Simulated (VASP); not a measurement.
# MnAu2: the relaxed cell at several levels

Wanted: equilibrium cells of MnAu2 at many levels, with their cost. The levels: LDA, PBEsol, r2SCAN, r2SCAN + rVV10, AM05 and optB88-vdW. The start is a computed cell from the Materials Project.

Calculated with VASP 6.6.1; LDA, spin-polarised from a ferromagnetic start (one magnetic atom a cell); plane waves and PAW (Mn_pv, Au), in the first sound run; inputs show where later runs differ.

## 1. Starting point

It takes space group I4/mmm (No. 139, tetragonal). The conventional cell has a = 3.388 Å, b = 3.388 Å, c = 8.755 Å, α = 90.00°, β = 90.00°, γ = 90.00°. Nearest to Mn lie 10 Au at 2.78 to 2.97 Å. Au has 5 Mn at 2.78 to 2.97 Å and 5 Au at 2.81 to 2.86 Å nearest. Farther neighbours are not listed.

## 2. Magnetic order: ferromagnetic

The properties of a magnet depend on its order, so a few collinear patterns are compared first on the cell as listed, beginning with all moments parallel. LDA, the lowest rung, knows the local density alone.

INCAR

```
SYSTEM = MnAu2
PREC = Accurate
ENCUT = 400
EDIFF = 1E-06
NELM = 100
ISMEAR = -1
SIGMA = 0.05
LREAL = .FALSE.
ALGO = Normal
GGA = CA
NBANDS = 28
ISPIN = 2
MAGMOM = 4 0 0
LASPH = .TRUE.
LMAXMIX = 4
LORBIT = 11
LWAVE = .FALSE.
LCHARG = .FALSE.
KPAR = 8
ISIF = 2
```

POSCAR

```
MnAu2
1.0
   -1.6941179184      1.6941179184      4.3776572986
    1.6941179184     -1.6941179184      4.3776572986
    1.6941179184      1.6941179184     -4.3776572986
Mn Au
1 2
Direct
    0.0000000000      0.0000000000      0.0000000000
    0.6603277800      0.6603277800      0.0000000000
    0.3396722200      0.3396722200      0.0000000000
```

KPOINTS

```
Automatic mesh
0
Gamma
9 9 9
0 0 0
```

The projector-augmented-wave data sets are Mn_pv and Au (PBE family, release 64).

The run is started by

```sh
$ mpirun -np 8 vasp_std
```

Log:

```text
[banner, memory and clock lines left out]
running    8 mpi-ranks, on    1 nodes
 distrk:  each k-point on    1 cores,    8 groups
 distr:  one band on    1 cores,    1 groups

 POSCAR found type information on POSCAR MnAu
 POSCAR found :  2 types and       3 ions
|                                                                             |
|           W    W    AA    RRRRR   N    N  II  N    N   GGGG   !!!           |
|           W    W   A  A   R    R  NN   N  II  NN   N  G    G  !!!           |
|           W    W  A    A  R    R  N N  N  II  N N  N  G       !!!           |
|           W WW W  AAAAAA  RRRRR   N  N N  II  N  N N  G  GGG   !            |
|           WW  WW  A    A  R   R   N   NN  II  N   NN  G    G                |
|           W    W  A    A  R    R  N    N  II  N    N   GGGG   !!!           |
|                                                                             |
|     For optimal performance we recommend to set                             |
|       NCORE = 2 up to number-of-cores-per-socket                            |
|     NCORE specifies how many cores store one orbital (NPAR=cpu/NCORE).      |
|     This setting can greatly improve the performance of VASP for DFT.       |
|     The default, NCORE=1 might be grossly inefficient on modern             |
|     multi-core architectures or massively parallel machines. Do your        |
|     Unfortunately you need to use the default for GW and RPA                |
|     calculations (for HF NCORE is supported but not extensively tested      |
|     yet).                                                                   |
|                                                                             |

|                                                                             |
|               ----> ADVICE to this user running VASP <----                  |
|                                                                             |
|     You enforced a specific xc type in the INCAR file but a different       |
|     [... a line on the potential file left out ...]
|     I HOPE YOU KNOW WHAT YOU ARE DOING!                                     |
|                                                                             |

 LDA part: xc-table for (Slater(with rela. corr.)+CA(PZ))
 , standard interpolation
 POSCAR, INCAR and KPOINTS ok, starting setup
 FFT: planning ... GRIDC
 FFT: planning ... GRID_SOFT
 FFT: planning ... GRID
 WAVECAR not read
 entering main loop
       N       E                     dE             d eps       ncg     rms          rms(c)
DAV:   1     0.253135405046E+03    0.25314E+03   -0.15720E+04  8656   0.110E+03
DAV:   2    -0.110272879869E+02   -0.26416E+03   -0.24858E+03  8588   0.315E+02
DAV:   3    -0.206367139344E+02   -0.96094E+01   -0.94775E+01  9344   0.680E+01
DAV:   4    -0.207330930705E+02   -0.96379E-01   -0.96337E-01  9384   0.672E+00
DAV:   5    -0.207348560845E+02   -0.17630E-02   -0.17630E-02  9128   0.913E-01    0.153E+01
DAV:   6    -0.191289675560E+02    0.16059E+01   -0.68735E+00  8920   0.281E+01    0.107E+01
DAV:   7    -0.189452087018E+02    0.18376E+00   -0.21495E+00  9056   0.291E+01    0.848E+00
DAV:   8    -0.187121764413E+02    0.23303E+00   -0.42351E-01  9016   0.744E+00    0.368E+00
DAV:   9    -0.186976550827E+02    0.14521E-01   -0.52925E-02  9976   0.261E+00    0.166E+00
DAV:  10    -0.187013987188E+02   -0.37436E-02   -0.12910E-02  9008   0.119E+00    0.379E-01
DAV:  11    -0.187018861236E+02   -0.48740E-03   -0.20213E-03  9268   0.557E-01    0.952E-02
DAV:  12    -0.187019340405E+02   -0.47917E-04   -0.23519E-04  9016   0.114E-01    0.407E-02
DAV:  13    -0.187019310884E+02    0.29521E-05   -0.11909E-05  9296   0.234E-02    0.165E-02
DAV:  14    -0.187019302176E+02    0.87083E-06   -0.16836E-06  7148   0.129E-02
   1 F= -.18701930E+02 E0= -.18697407E+02  d E =-.904661E-02  mag=     3.9831
```

Elapsed: 22 s, on 8 MPI ranks of Intel Xeon 6975P-C (Granite Rapids), shared host; peak memory 2.2 GiB; 2.6 min of CPU time.

Lines that name or quote the potential files are left out of all logs, and their timing lines are given in words.

OUTCAR, selected parts (step 2):

```text
ion  position               nearest neighbor table
   1  0.000  0.000  0.000-   2 2.78   2 2.78   2 2.78   3 2.78   3 2.78   3 2.78   2 2.78   3 2.78
                             2 2.97   3 2.97
   2  0.660  0.660  0.000-   1 2.78   1 2.78   1 2.78   1 2.78   3 2.81   3 2.86   3 2.86   3 2.86
                             3 2.86   1 2.97
   3  0.340  0.340  0.000-   1 2.78   1 2.78   1 2.78   1 2.78   2 2.81   2 2.86   2 2.86   2 2.86
                             2 2.86   1 2.97

  LATTYP: Found a body centered tetragonal cell.
 ALAT       =     3.3882358368
 C/A-ratio  =     2.5840334082

 Subroutine GETGRP returns: Found 16 space group operations
 (whereof 16 operations were pure point group operations)

The static configuration has the point symmetry D_4h.

 Found     75 irreducible k-points:

   k-points           NKPTS =     75   k-points in BZ     NKDIM =     75   number of bands    NBANDS=     28

   dimension x,y,z NGX =    36 NGY =   36 NGZ =   36
   dimension x,y,z NGXF=    72 NGYF=   72 NGZF=   72

   ENCUT  =  400.0 eV  29.40 Ry    5.42 a.u.   8.14  8.14  8.14*2*pi/ulx,y,z

   NELECT =      35.0000    total number of electrons

 k-points in reciprocal lattice and weights: Automatic mesh
   0.00000000  0.00000000  0.00000000       0.001
   0.11111111 -0.00000000  0.00000000       0.011
   0.22222222  0.00000000  0.00000000       0.011
   0.33333333  0.00000000  0.00000000       0.011
   0.44444444  0.00000000  0.00000000       0.011
   0.11111111  0.11111111  0.00000000       0.011
   0.22222222  0.11111111  0.00000000       0.022
   0.33333333  0.11111111  0.00000000       0.022
   0.44444444  0.11111111  0.00000000       0.022
[...]
-0.44444444  0.44444444  0.44444444       0.005
  -0.44444444 -0.44444444  0.44444444       0.003

 average (electrostatic) potential at core
       1 -65.7633       2 -65.2707       3 -65.2707

 E-fermi :   8.3078

 spin component 1
 k-point     1 :       0.0000    0.0000    0.0000
  band No.  band energies     occupation
    ...
     15       5.5623      1.00000
     16       6.0546      1.00000
     17       6.0546      1.00000
     18       6.4479      1.00000
     19       6.8060      1.00000
     20      10.5620      0.00000
     21      10.7532      0.00000
     22      17.4136      0.00000
     23      17.4136      0.00000
     24      17.6521      0.00000
    ...

 k-point     2 :       0.1111   -0.0000    0.0000
  band No.  band energies     occupation
    ...
     15       5.6168      1.00000
     16       6.0336      1.00000
     17       6.4120      1.00000
     18       6.4235      1.00000
     19       6.9315      1.00000
     20      10.0700      0.00000
     21      11.7108      0.00000
     22      14.9898      0.00000
     23      16.2221      0.00000
     24      16.9774      0.00000
    ...

 k-point     3 :       0.2222    0.0000    0.0000
  band No.  band energies     occupation
    ...
     15       5.7420      1.00000
     16       6.0254      1.00000
     17       6.3783      1.00000
     18       6.7964      1.00000
     19       7.1359      1.00000
     20       9.6268      0.00000
     21      12.0860      0.00000
     22      13.1913      0.00000
     23      14.6532      0.00000
     24      17.0005      0.00000
    ...

 k-point     4 :       0.3333    0.0000    0.0000
  band No.  band energies     occupation
    ...
     15       5.8202      1.00000
     16       6.2486      1.00000
     17       6.3484      1.00000
     18       7.0496      1.00000
     19       7.0977      1.00000
     20       8.8662      0.00001
     21       9.6103      0.00000
     22      13.0894      0.00000
     23      15.6477      0.00000
     24      17.7332      0.00000
    ...

 k-point     5 :       0.4444    0.0000    0.0000
  band No.  band energies     occupation
    ...
     17       6.6884      1.00000
     18       6.8413      1.00000
     19       7.1924      1.00000
     20       7.4449      1.00000
     21       8.2545      0.74383
     22      12.6435      0.00000
     23      17.8875      0.00000
     24      19.0560      0.00000
     25      20.2706      0.00000
     26      20.3560      0.00000
    ...

 k-point     6 :       0.1111    0.1111    0.0000
  band No.  band energies     occupation
    ...
     15       5.6102      1.00000
     16       6.1357      1.00000
     17       6.3982      1.00000
     18       6.5056      1.00000
     19       7.0027      1.00000
     20       9.5195      0.00000
     21      12.8447      0.00000
     22      14.2872      0.00000
     23      15.1957      0.00000
     24      16.3625      0.00000
    ...

  Total       -3.3599846     -3.3599846     -3.7235699      0.0000000      0.0000000      0.0000000
  in kB     -107.1171099   -107.1171099   -118.7082964      0.0000000      0.0000000      0.0000000
  external PRESSURE =    -110.9808388 kB  Pullay stress =       0.0000000 kB

  energy-cutoff  :      400.00
  volume of cell :       50.26
      direct lattice vectors                 reciprocal lattice vectors
    -1.694117918  1.694117918  4.377657299     0.000000000  0.295138842  0.114216341
     1.694117918 -1.694117918  4.377657299     0.295138842  0.000000000  0.114216341
     1.694117918  1.694117918 -4.377657299     0.295138842  0.295138842  0.000000000

 POSITION                                       TOTAL-FORCE (eV/Angst)
 -----------------------------------------------------------------------------------
      0.00000      0.00000      0.00000         0.000000      0.000000      0.000000
      0.00000      0.00000      5.78138         0.000000      0.000000     -0.015249
      0.00000      0.00000      2.97394        -0.000000     -0.000000      0.015249
 -----------------------------------------------------------------------------------
    total drift:                                0.000000      0.000000     -0.000000

  FREE ENERGIE OF THE ION-ELECTRON SYSTEM (eV)
  ---------------------------------------------------
  free  energy   TOTEN  =       -18.7019302176 eV

  energy  without entropy=      -18.6928836027  energy(sigma->0) =      -18.69740691

 total charge
# of ion       s       p       d       tot
------------------------------------------
    1        0.265   6.206   4.970  11.441
    2        0.618   0.384   8.675   9.677
    3        0.618   0.384   8.675   9.677
--------------------------------------------------
tot          1.500   6.973  22.320  30.794

 magnetization (x)
# of ion       s       p       d       tot
------------------------------------------
    1        0.020   0.012   3.722   3.754
    2       -0.030  -0.018   0.097   0.049
    3       -0.030  -0.018   0.097   0.049
--------------------------------------------------
tot         -0.041  -0.025   3.917   3.852

[... 6 further parts left out ...]
```

The PAW data sets were made with PBE, though LDA sets exist; this is a small mismatch. At this level the cell is under a tension of 11.1 GPa, so at these settings it is away from equilibrium.

Numbers from this step:

```yaml
scf_cycles: 14
electrons: 35
bands: 28
irreducible_k_points: 75
symmetry_operations: 16
free_energy_toten: -18.70 eV
energy_at_zero_smearing: -18.70 eV
fermi_energy: 8.308 eV
pressure: -11.10 GPa
moment_of_the_cell_from_the_last_line_of_the_log: 3.983 μB
metallic: yes
```

Spin moment in the PAW sphere by atom:

| atom | spin moment in the PAW sphere (μB) |
| --- | --- |
| Mn1 | 3.75 |
| Au2 | 0.05 |
| Au3 | 0.05 |

The run ends ferromagnetic with a largest moment of 3.75 μB, and the mesh shows no gap.

(Continued in part 2 of 5.)

[Lines on the potential files, build, host, timing and source positions are cut from VASP's logs without a mark.]

[Logs are printed without paths, hosts, clocks, repeated set-up lines and the standing remarks that a program may print on its own settings, such as how far it seeks lower states.]

[Hosts, paths, dates, database ids (printed as entryN), source tags and the programs' standing remarks are cut or masked in the printed files.]

[A measured line is paired with the nearest computed mode of its activity, which favours agreement.]

[In band tables of VASP the shares of atoms and orbitals are scaled to a sum of 1 inside the atoms' spheres.]
